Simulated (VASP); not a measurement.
Input of a VASP 6.6.1 run:

File INCAR:

```
SYSTEM = O
PREC     = Accurate       ! precision mode
ENCUT    = 520            ! plane-wave cutoff, eV
EDIFF    = 1E-7           ! SCF threshold, eV
ISMEAR   = 0              ! smearing method
SIGMA    = 0.15           ! smearing width, eV
LREAL    = .FALSE.        ! projectors in reciprocal space
LASPH    = .TRUE.         ! aspherical terms in the spheres
NELM     = 100            ! most SCF steps
ALGO     = Fast           ! electronic algorithm
ISIF     = 2              ! what is computed and relaxed
LWAVE    = .FALSE.        ! write WAVECAR
LCHARG   = .FALSE.        ! write CHGCAR
GGA      = PS             ! functional
NBANDS   = 9              ! bands
```

The input KPOINTS:

```
Automatic mesh
0
G
  30 30 18
  0 0 0
```

POSCAR

```
O
1.0
    1.8256340309      0.0000000000      0.0000000000
    0.0000000000      1.8256340309      0.0000000000
    0.0000000000      0.0000000000      2.8879692716
O
1
Direct
    0.0000000000      0.0000000000      0.0000000000
```

Potentials or basis: VASP PAW PBE potentials, release 64 (O).

Command:

```sh
$ cat potpaw_PBE.64/O/POTCAR > POTCAR
$ mpirun -np 1 vasp_std > vasp.out
```

Q: Predict the pressure.

A: -10.7 GPa.

Q: What does it give for the band gap on the k mesh?

A: None (metal or under the smearing width).

Stress tensor (GPa, compression positive):
```
-17.27   0.00   0.00
  0.00 -17.27   0.00
  0.00   0.00   2.51
```

Cost: the PBEsol single point behind this took 31 s on one MPI rank of Intel Xeon 6975P-C (Granite Rapids). The host was shared, so the time is rough.
